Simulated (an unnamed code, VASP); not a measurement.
CsMg3: VASP beside the unnamed code

```xyz
4
Lattice="3.7151 0.0000 0.0000 0.0000 4.8517 0.0000 0.0000 0.0000 8.4345" Properties=species:S:1:pos:R:3 pbc="T T T"
Cs    1.8575    0.0000    1.1605
Mg    1.8575    2.4259    6.3178
Mg    0.0000    2.4259    3.7886
Mg    0.0000    0.0000    5.6021
```

Change from the starting cell: strain = -0.01.

Alike in both runs: task single point; functional PBE; k mesh 5 × 5 × 3; occupations fermi-dirac, width 0.05 eV; no spin polarisation.

|  | VASP | unnamed code |
| --- | --- | --- |
| version | VASP 6.6.1 | unnamed code |
| potentials or method | VASP PAW PBE potentials, release 64 (Cs_sv, Mg) | unnamed-code PAW |
| plane-wave cutoff (eV) | 520 | 420 |
| valence electrons in the cell | 15 | 39 |

```csv
,VASP,unnamed code,unnamed code less VASP
gap on the k mesh at the Fermi level (eV),none,none,-
pressure (GPa),0.2,0.2,+0.03
largest component of the traceless stress (GPa),1.00,1.01,+0.007
rms of the force components (eV/Å),0.034,0.035,+0.0010
```

Atom by atom the forces differ by 0.003 eV/Å (rms over components). A gap of «none» marks a metal or a gap that the smearing closes. With one functional, cell and mesh, what is left measures potentials, basis and numerics. The two sets of potentials don't hold the same shells in valence.

Spin-orbit coupling is left out, which matters for the levels of Cs.

How long it took:

- unnamed code: 3.3 s of wall time on 2 threads of an Arm Neoverse V2, started by `dft run input.yaml --threads 2 --pin off --max-ram 5632MiB --backend cpu --events-out ev --progress --plain --runs-dir out`.

Each time is that of a single run on a host shared with other jobs, which can slow it. A run may also have computed things that aren't shown. The unnamed code was a development build. These times show the scale of the cost.
